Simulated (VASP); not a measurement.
A VASP 6.6.1 single-point calculation on CaHCl

INCAR

```
LWAVE = .FALSE.
GGA = PE
EDIFF = 1E-7
NBANDS = 27
NSW = 0
SIGMA = 0.02
LREAL = .FALSE.
IBRION = -1
LASPH = .TRUE.
LCHARG = .FALSE.
NELM = 120
ISMEAR = -1
ISIF = 2
PREC = Accurate
ENCUT = 520
NELECT = 36.1
```

KPOINTS

```
KPOINTS created by Atomic Simulation Environment
0
Gamma
6 6 4
0 0 0
```

POSCAR

```
Ca H  Cl
 1.0000000000000000
     3.9467483835000001    0.0000000000000000    0.0000000000000000
     0.0000000000000000    3.9467483835000001    0.0000000000000000
     0.0000000000000000    0.0000000000000000    6.5212989639999996
 Ca  H   Cl
   2   2   2
Cartesian
 -0.0000000000000000  1.9733741917499998  1.2735796701737849
  1.9733741917499998  0.0000000000000000  5.2477192938262158
 -0.0000000000000000 -0.0000000000000000  0.0000000000000000
  1.9733741917499998  1.9733741917499998  0.0000000000000000
  0.0000000000000000  1.9733741917499998  4.2326016205402786
  1.9733741917499998 -0.0000000000000000  2.2886973434597202
```

The recommended PBE PAW datasets give the neutral cell 36 valence electrons.

Command

```
mpirun -np 1 vasp_std
```

Question: How does this run end, and what does it give?

Answer: It converged. Results: pressure 0.8 GPa; largest force 0.03 eV/Å.

OSZICAR

```
N       E                     dE             d eps       ncg     rms          rms(c)
DAV:   1     0.308149513494E+03    0.30815E+03   -0.17118E+04  1620   0.124E+03
DAV:   2     0.435628996338E+00   -0.30771E+03   -0.29924E+03  1914   0.343E+02
DAV:   3    -0.225675332506E+02   -0.23003E+02   -0.22883E+02  2405   0.813E+01
DAV:   4    -0.236903724060E+02   -0.11228E+01   -0.11180E+01  2673   0.162E+01
DAV:   5    -0.237256614005E+02   -0.35289E-01   -0.35285E-01  2341   0.186E+00    0.778E+00
DAV:   6    -0.228744382535E+02    0.85122E+00   -0.92997E-01  1905   0.501E+00    0.459E+00
DAV:   7    -0.226365511840E+02    0.23789E+00   -0.14140E+00  2010   0.554E+00    0.118E+00
DAV:   8    -0.226524684394E+02   -0.15917E-01   -0.16332E-01  2085   0.212E+00    0.449E-01
DAV:   9    -0.226540672192E+02   -0.15988E-02   -0.21385E-02  2256   0.758E-01    0.307E-01
DAV:  10    -0.226540161383E+02    0.51081E-04   -0.53978E-03  2037   0.398E-01    0.890E-02
DAV:  11    -0.226540194665E+02   -0.33282E-05   -0.54633E-04  2412   0.129E-01    0.582E-02
DAV:  12    -0.226540509304E+02   -0.31464E-04   -0.20367E-04  2048   0.659E-02    0.509E-02
DAV:  13    -0.226540514653E+02   -0.53492E-06   -0.12687E-04  2071   0.514E-02    0.137E-02
DAV:  14    -0.226540499929E+02    0.14724E-05   -0.13349E-05  2112   0.176E-02    0.678E-03
DAV:  15    -0.226540497344E+02    0.25847E-06   -0.21536E-06  1872   0.559E-03    0.185E-03
DAV:  16    -0.226540497585E+02   -0.24104E-07   -0.27309E-07  1866   0.231E-03
   1 F= -.22654050E+02 E0= -.22653553E+02  d E =-.993659E-03
```

Standard output (part)

```
POSCAR found type information on POSCAR CaH Cl
 POSCAR found :  3 types and       6 ions
 LDA part: xc-table for (Slater+PW92), standard interpolation
 POSCAR, INCAR and KPOINTS ok, starting setup
 WAVECAR not read
 entering main loop
 the old and the new charge density differ
    0.778E+00
```

The cell is charged and sits in a uniform background.

On sound settings PBE gives a gap of 3.99 eV on its mesh and a pressure of -0.2 GPa for the intended cell.

Timing: the VASP run behind this (6 atoms in its input) took 69 s of wall time on one MPI rank of Intel Xeon Platinum 8488C. The host was shared with other jobs, which can slow a run.
